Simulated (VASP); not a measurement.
# MnAs: structure and properties in VASP, part 10 of 12

Aim: relax MnAs with PBE + D3(BJ) + U, compute its properties on that cell and hold them against experiment. The start is a cell from a database of measured crystal structures.

VASP 6.6.1, plane waves and PAW; the level of theory is named at each step.

Still holding for the runs below: The magnetic order is the lowest of the few collinear ones that converged above; longer or canted patterns were not tried. A U on the itinerant d states of such a compound is hard to justify; it moves the bands at the Fermi level and favours large moments.

So far, moment of the cell, from the last line of the log (μB): step 2 (magnetic order: ferromagnetic) 7.70; step 8 (full relaxation (PBE + D3(BJ) + U)) 7.99; step 9 (second relaxation) 7.99. The relaxed cell has a = 3.762, c = 5.972 Å (conventional setting).

The database entry behind the starting cell differs from later determinations by our own check (0.1 to 0.3 % short, probably kX units), so it need not match the best structure at ambient conditions.

## (12) Total and projected DOS (PBE + D3(BJ) + U)

Level of this step: PBE with D3(BJ), DFT+U (Mn d 3 eV), spin-polarised from a ferromagnetic start; plane waves and PAW (Mn_pv, As) (VASP).

A density of states needs more k-points than a total energy; ISMEAR = -5 takes tetrahedra, and LORBIT projects the states on the PAW spheres. The mesh is finer than in the run before.

File INCAR:

```
SYSTEM = MnAs
PREC = Accurate
ENCUT = 400
EDIFF = 1E-06
NELM = 100
ISMEAR = -5
SIGMA = 0.05
LREAL = .FALSE.
ALGO = Normal
GGA = PE
IVDW = 12
NBANDS = 39
ISPIN = 2
MAGMOM = 4.131 4.131 -0.197 -0.197
LDAU = .TRUE.
LDAUTYPE = 2
LDAUL = 2 -1
LDAUU = 3 0
LDAUJ = 0 0
LDAUPRINT = 1
LASPH = .TRUE.
LMAXMIX = 4
LORBIT = 11
LWAVE = .FALSE.
LCHARG = .FALSE.
KPAR = 8
NEDOS = 2001
```

File POSCAR:

```
MnAs
1.0
    3.7616646200      0.0000000000      0.0000000000
   -1.8808323100      3.2576971214      0.0000000000
    0.0000000000      0.0000000000      5.9717972768
Mn As
2 2
Direct
    0.0000000000      0.0000000000      0.0000000000
    0.0000000000      0.0000000000      0.5000000000
    0.3333333333      0.6666666667      0.2500000000
    0.6666666667      0.3333333333      0.7500000000
```

File KPOINTS:

```
Automatic mesh
0
Gamma
9 9 5
0 0 0
```

Potentials, in the order of the species: Mn_pv and As (PBE family, release 64).

Command:

```sh
> mpirun -np 8 vasp_std
```

Output:

```text
[... set-up lines as in an earlier step ...]
 entering main loop
       N       E                     dE             d eps       ncg     rms          rms(c)
DAV:   1     0.315804726549E+03    0.31580E+03   -0.15782E+04  5984   0.802E+02
DAV:   2    -0.620966355989E+01   -0.32201E+03   -0.30119E+03  5736   0.270E+02
DAV:   3    -0.255696477286E+02   -0.19360E+02   -0.18992E+02  6518   0.747E+01
DAV:   4    -0.258274251017E+02   -0.25778E+00   -0.25759E+00  6316   0.865E+00
DAV:   5    -0.258304995611E+02   -0.30745E-02   -0.30748E-02  6286   0.961E-01    0.151E+01
DAV:   6    -0.255498402963E+02    0.28066E+00   -0.11656E+01  6191   0.372E+01    0.191E+01
DAV:   7    -0.248561558787E+02    0.69368E+00   -0.28976E+00  6143   0.169E+01    0.732E+00
DAV:   8    -0.249062157408E+02   -0.50060E-01   -0.18824E-01  6500   0.295E+00    0.410E+00
DAV:   9    -0.248880792965E+02    0.18136E-01   -0.53680E-02  6010   0.157E+00    0.127E+00
DAV:  10    -0.249053052647E+02   -0.17226E-01   -0.19661E-02  6065   0.117E+00    0.250E-01
DAV:  11    -0.249061831186E+02   -0.87785E-03   -0.15486E-03  6309   0.249E-01    0.123E-01
DAV:  12    -0.249062110260E+02   -0.27907E-04   -0.79614E-05  6338   0.660E-02    0.565E-02
DAV:  13    -0.249061900454E+02    0.20981E-04   -0.60043E-05  6303   0.437E-02    0.341E-02
DAV:  14    -0.249061894083E+02    0.63709E-06   -0.91180E-06  6255   0.203E-02
   1 F= -.26279134E+02 E0= -.26279134E+02  d E =0.000000E+00  mag=     7.9760
 -----------------------------------------------------------------------------
|                                                                             |
|           W    W    AA    RRRRR   N    N  II  N    N   GGGG   !!!           |
|           W    W   A  A   R    R  NN   N  II  NN   N  G    G  !!!           |
|           W    W  A    A  R    R  N N  N  II  N N  N  G       !!!           |
|           W WW W  AAAAAA  RRRRR   N  N N  II  N  N N  G  GGG   !            |
|           WW  WW  A    A  R   R   N   NN  II  N   NN  G    G                |
|           W    W  A    A  R    R  N    N  II  N    N   GGGG   !!!           |
|                                                                             |
|     Tetrahedron method does not include variations of the Fermi             |
|     occupations, so forces and stress will be inaccurate. We suggest        |
|     using a different smearing scheme ISMEAR = 1 or 2 for metals in         |
|     relaxations.                                                            |
|                                                                             |
 -----------------------------------------------------------------------------
```

The job ended after 24 s (8 MPI ranks of AMD EPYC 7R43, shared host; peak memory 2 GiB).

OUTCAR, selected parts (step 12):

```text
   k-points           NKPTS =     36   k-points in BZ     NKDIM =     36   number of bands    NBANDS=     39

   NELECT =      36.0000    total number of electrons

atom =   1  type =  1  l = 2

 onsite density matrix

spin component  1

  0.9052  0.0000  0.0000  0.0211 -0.0000
  0.0000  0.8854 -0.0000  0.0000  0.0211
  0.0000 -0.0000  0.9193 -0.0000 -0.0000
  0.0211  0.0000 -0.0000  0.8854 -0.0000
 -0.0000  0.0211 -0.0000 -0.0000  0.9052

spin component  2

  0.0757 -0.0000 -0.0000 -0.0638  0.0000
 -0.0000  0.1195  0.0000  0.0000 -0.0638
 -0.0000  0.0000  0.0539 -0.0000 -0.0000
 -0.0638  0.0000 -0.0000  0.1195  0.0000
  0.0000 -0.0638 -0.0000  0.0000  0.0757

 occupancies and eigenvectors

  o =  0.0301  v =  0.0000  0.0000  0.0000  0.0000  0.0000  0.0000 -0.5813 -0.0000  0.0000 -0.8137      0.0000  0.0000  0.0000  0.0000  0.0000  0.0000  0.0000  0.0000  0.0000  0.0000
  o =  0.0301  v =  0.0000  0.0000  0.0000  0.0000  0.0000  0.8137  0.0000  0.0000  0.5813  0.0000      0.0000  0.0000  0.0000  0.0000  0.0000  0.0000  0.0000  0.0000  0.0000  0.0000
  o =  0.0539  v =  0.0000  0.0000  0.0000  0.0000  0.0000 -0.0000 -0.0000  1.0000 -0.0000 -0.0000      0.0000  0.0000  0.0000  0.0000  0.0000  0.0000  0.0000  0.0000  0.0000  0.0000
  o =  0.1651  v =  0.0000  0.0000  0.0000  0.0000  0.0000  0.0000  0.8137  0.0000 -0.0000 -0.5813      0.0000  0.0000  0.0000  0.0000  0.0000  0.0000  0.0000  0.0000  0.0000  0.0000
  o =  0.1651  v =  0.0000  0.0000  0.0000  0.0000  0.0000 -0.5813  0.0000  0.0000  0.8137 -0.0000      0.0000  0.0000  0.0000  0.0000  0.0000  0.0000  0.0000  0.0000  0.0000  0.0000
  o =  0.8719  v = -0.0000  0.8439 -0.0000  0.0000 -0.5365  0.0000  0.0000  0.0000  0.0000  0.0000      0.0000  0.0000  0.0000  0.0000  0.0000  0.0000  0.0000  0.0000  0.0000  0.0000
  o =  0.8719  v =  0.5365  0.0000 -0.0000 -0.8439 -0.0000  0.0000  0.0000  0.0000  0.0000  0.0000      0.0000  0.0000  0.0000  0.0000  0.0000  0.0000  0.0000  0.0000  0.0000  0.0000
  o =  0.9186  v =  0.0000  0.5365  0.0000  0.0000  0.8439  0.0000  0.0000  0.0000  0.0000  0.0000      0.0000  0.0000  0.0000  0.0000  0.0000  0.0000  0.0000  0.0000  0.0000  0.0000
  o =  0.9186  v =  0.8439 -0.0000 -0.0000  0.5365 -0.0000  0.0000  0.0000  0.0000  0.0000  0.0000      0.0000  0.0000  0.0000  0.0000  0.0000  0.0000  0.0000  0.0000  0.0000  0.0000
  o =  0.9193  v =  0.0000  0.0000 -1.0000  0.0000  0.0000  0.0000  0.0000  0.0000  0.0000  0.0000      0.0000  0.0000  0.0000  0.0000  0.0000  0.0000  0.0000  0.0000  0.0000  0.0000

atom =   2  type =  1  l = 2

 onsite density matrix

spin component  1

  0.9052 -0.0000  0.0000 -0.0211 -0.0000
 -0.0000  0.8854  0.0000  0.0000 -0.0211
  0.0000  0.0000  0.9193  0.0000 -0.0000
 -0.0211  0.0000  0.0000  0.8854 -0.0000
 -0.0000 -0.0211 -0.0000 -0.0000  0.9052

spin component  2

  0.0757  0.0000 -0.0000  0.0638  0.0000
  0.0000  0.1195 -0.0000  0.0000  0.0638
 -0.0000 -0.0000  0.0539  0.0000 -0.0000
  0.0638  0.0000  0.0000  0.1195 -0.0000
  0.0000  0.0638 -0.0000 -0.0000  0.0757

 occupancies and eigenvectors

  o =  0.0301  v =  0.0000  0.0000  0.0000  0.0000  0.0000 -0.0001 -0.5813  0.0000  0.0000  0.8137      0.0000  0.0000  0.0000  0.0000  0.0000  0.0000  0.0000  0.0000  0.0000  0.0000
  o =  0.0301  v =  0.0000  0.0000  0.0000  0.0000  0.0000 -0.8137  0.0000 -0.0000  0.5813 -0.0001      0.0000  0.0000  0.0000  0.0000  0.0000  0.0000  0.0000  0.0000  0.0000  0.0000
  o =  0.0539  v =  0.0000  0.0000  0.0000  0.0000  0.0000 -0.0000  0.0000  1.0000  0.0000 -0.0000      0.0000  0.0000  0.0000  0.0000  0.0000  0.0000  0.0000  0.0000  0.0000  0.0000
  o =  0.1651  v =  0.0000  0.0000  0.0000  0.0000  0.0000  0.0000 -0.8137  0.0000  0.0000 -0.5813      0.0000  0.0000  0.0000  0.0000  0.0000  0.0000  0.0000  0.0000  0.0000  0.0000
  o =  0.1651  v =  0.0000  0.0000  0.0000  0.0000  0.0000 -0.5813 -0.0000  0.0000 -0.8137 -0.0000      0.0000  0.0000  0.0000  0.0000  0.0000  0.0000  0.0000  0.0000  0.0000  0.0000
  o =  0.8719  v =  0.0000 -0.8439 -0.0000  0.0000 -0.5365  0.0000  0.0000  0.0000  0.0000  0.0000      0.0000  0.0000  0.0000  0.0000  0.0000  0.0000  0.0000  0.0000  0.0000  0.0000
  o =  0.8719  v =  0.5365  0.0000 -0.0000  0.8439  0.0000  0.0000  0.0000  0.0000  0.0000  0.0000      0.0000  0.0000  0.0000  0.0000  0.0000  0.0000  0.0000  0.0000  0.0000  0.0000
  o =  0.9186  v =  0.0000  0.5365 -0.0000  0.0000 -0.8439  0.0000  0.0000  0.0000  0.0000  0.0000      0.0000  0.0000  0.0000  0.0000  0.0000  0.0000  0.0000  0.0000  0.0000  0.0000
  o =  0.9186  v = -0.8439  0.0000 -0.0000  0.5365  0.0000  0.0000  0.0000  0.0000  0.0000  0.0000      0.0000  0.0000  0.0000  0.0000  0.0000  0.0000  0.0000  0.0000  0.0000  0.0000
  o =  0.9193  v =  0.0000  0.0000  1.0000  0.0000 -0.0000  0.0000  0.0000  0.0000  0.0000  0.0000      0.0000  0.0000  0.0000  0.0000  0.0000  0.0000  0.0000  0.0000  0.0000  0.0000

 E-fermi :   6.3525

 spin component 1
 k-point     1 :       0.0000    0.0000    0.0000
  band No.  band energies     occupation
    ...
     15       1.8271      1.00000
     16       1.8271      1.00000
     17       2.4083      1.00000
     18       2.4083      1.00000
     19       3.4964      1.00000
     20       6.8485      0.36730
     21       6.8485      0.00000
     22       7.3885      0.00000
     23       8.2961      0.00000
     24       8.2961      0.00000
    ...

 k-point     2 :       0.1111    0.0000    0.0000
  band No.  band energies     occupation
    ...
     16       1.8677      1.00000
     17       2.3611      1.00000
     18       2.4045      1.00000
     19       3.4871      1.00000
     20       5.7352      1.01532
     21       6.4795      0.41459
     22       7.3537     -0.04183
     23       7.5023      0.00000
     24       8.3464      0.00000
     25      10.7924      0.00000
    ...

 Edisp (eV)   -1.37294

  Total       0.10415     0.10415    -0.32884     0.00000    -0.00000     0.00000
  in kB       2.28018     2.28018    -7.19953     0.00000    -0.00000     0.00000
  external pressure =       -0.88 kB  Pullay stress =        0.00 kB

 POSITION                                       TOTAL-FORCE (eV/Angst)
 -----------------------------------------------------------------------------------
      0.00000      0.00000      0.00000         0.000000      0.000000     -0.000000
      0.00000      0.00000      2.98590         0.000000      0.000000     -0.000000
     -0.00000      2.17180      1.49295         0.000000     -0.000000      0.000000
      1.88083      1.08590      4.47885        -0.000000      0.000000      0.000000
 -----------------------------------------------------------------------------------
    total drift:                               -0.000000      0.000000     -0.000000

  FREE ENERGIE OF THE ION-ELECTRON SYSTEM (eV)
  ---------------------------------------------------
  free  energy   TOTEN  =       -26.2791340847 eV

  energy  without entropy=      -26.2791340847  energy(sigma->0) =      -26.27913408

 magnetization (x)
# of ion       s       p       d       tot
------------------------------------------
    1        0.047   0.033   4.048   4.129
    2        0.047   0.033   4.048   4.129
    3        0.020  -0.229   0.009  -0.200
    4        0.020  -0.229   0.009  -0.200
--------------------------------------------------
tot          0.134  -0.391   8.114   7.857

[... 7 parts as in an earlier step ...]

[... 14 further parts left out ...]
```

With tetrahedra the forces and stress of a metal are not exact derivatives of the energy.

This step gave:

```
SCF cycles                                        : 14
irreducible k-points                              : 36
free energy (TOTEN)                               : -26.28 eV
Fermi energy                                      : 6.353 eV
pressure                                          : -0.08797 GPa
moment of the cell, from the last line of the log : 7.976 μB
DOS at the Fermi level                            : 0.9765 states/eV/cell
```

The density of states has structure finer than the step of the table below, so its rows give means over 0.5 eV, whole bins alone (the curve runs from -12.0 to 4.75 eV). Peaks (eV: height): total down 1.74: 5.12, 1.98: 5.62, 2.44: 4.51, 2.59: 6.83; total up -5.19: 6.98, -5.04: 6.74, -4.73: 6.23, -4.19: 8.04; Mn d up -5.19: 5.18, -5.04: 5.09, -4.19: 7.21, -2.88: 1.31; Mn d down 1.74: 3.94, 2.13: 4.61, 2.44: 3.60, 2.59: 5.71; As p up -5.73: 0.376, -5.04: 0.392, 0.36: 0.483, 0.97: 0.552.

States under -12.0 eV and over 4.7 eV are left out. Table of density of states by energy, zero at the Fermi level; means over each step; 7 of 12 lines; values in states/eV/cell:

```csv
energy (eV),total down,total up,Mn d up,Mn d down,As p up,As p down,Mn p up
-11.5,0.716,0.594,0.00809,0.00444,0.00336,0.00356,0.0101
-11.0,1.65,1.43,0.0477,0.0247,0.00431,0.00400,0.0288
-10.5,0.980,1.42,0.0906,0.0276,0.00112,8.4e-4,0.0227
-10.0,0,0,0,0,0,0,0
-9.5,0,0,0,0,0,0,0
-9.0,0,0,0,0,0,0,0
-8.5,0,0,0,0,0,0,0
-8.0,0,0,0,0,0,0,0
-7.5,0,0,0,0,0,0,0
-7.0,0,0,0,0,0,0,0
-6.5,0,0.378,0.117,0,0.0543,0,0.00323
-6.0,0.00155,1.53,0.549,4.8e-5,0.219,3.9e-4,0.0230
-5.5,0.546,2.65,1.55,0.0200,0.256,0.133,0.0298
-5.0,1.29,5.07,3.77,0.0516,0.306,0.329,0.0391
-4.5,1.02,6.17,5.13,0.0540,0.185,0.271,0.0493
-4.0,0.788,4.31,3.72,0.0506,0.0977,0.215,0.0203
-3.5,0.894,1.32,0.767,0.0634,0.132,0.258,0.0356
-3.0,1.22,1.30,0.677,0.116,0.162,0.365,0.0407
-2.5,2.08,1.28,0.512,0.355,0.216,0.641,0.0561
-2.0,2.59,0.787,0.260,0.601,0.154,0.816,0.0404
-1.5,0.995,0.944,0.246,0.239,0.222,0.310,0.0519
-1.0,0.390,0.967,0.234,0.100,0.249,0.121,0.0602
-0.5,0.137,0.834,0.178,0.0351,0.238,0.0442,0.0515
0.0,0.200,1.03,0.221,0.109,0.305,0.0119,0.0538
0.5,0.939,1.11,0.216,0.594,0.365,0.0270,0.0565
1.0,1.59,1.30,0.250,1.13,0.474,0.0228,0.0480
1.5,2.93,0.825,0.165,2.21,0.330,0.0494,0.0198
2.0,4.48,0.147,0.0291,3.56,0.0602,0.0839,0.00208
2.5,3.92,0.0535,0.00244,3.15,0.00285,0.128,0.00219
3.0,2.57,0.216,0.00842,1.92,0.0166,0.160,0.0120
3.5,2.51,0.525,0.0247,1.63,0.0498,0.277,0.0350
4.0,0.878,0.601,0.0284,0.506,0.0501,0.139,0.0461
```

The finer mesh and the other smearing move the Fermi level by +0.09 eV from the 6×6×4 run, one measure of the sampling error in the zero of the bands above. Of the states within 0.3 eV of the Fermi level, the largest shares in the PAW spheres are Mn d 27 % and As p 26 %. The rest lies in smaller channels or between the spheres.

(Part 10 of 12 ends here.)

[Lines on the potential files, build, host, timing and source positions are cut from VASP's logs without a mark.]

[Logs are printed without paths, hosts, clocks, repeated set-up lines and the standing remarks that a program may print on its own settings, such as how far it seeks lower states.]

[Hosts, paths, dates, database ids (printed as entryN), source tags and the programs' standing remarks are cut or masked in the printed files.]

[A measured line is paired with the nearest computed mode of its activity, which favours agreement.]

[In band tables of VASP the shares of atoms and orbitals are scaled to a sum of 1 inside the atoms' spheres.]
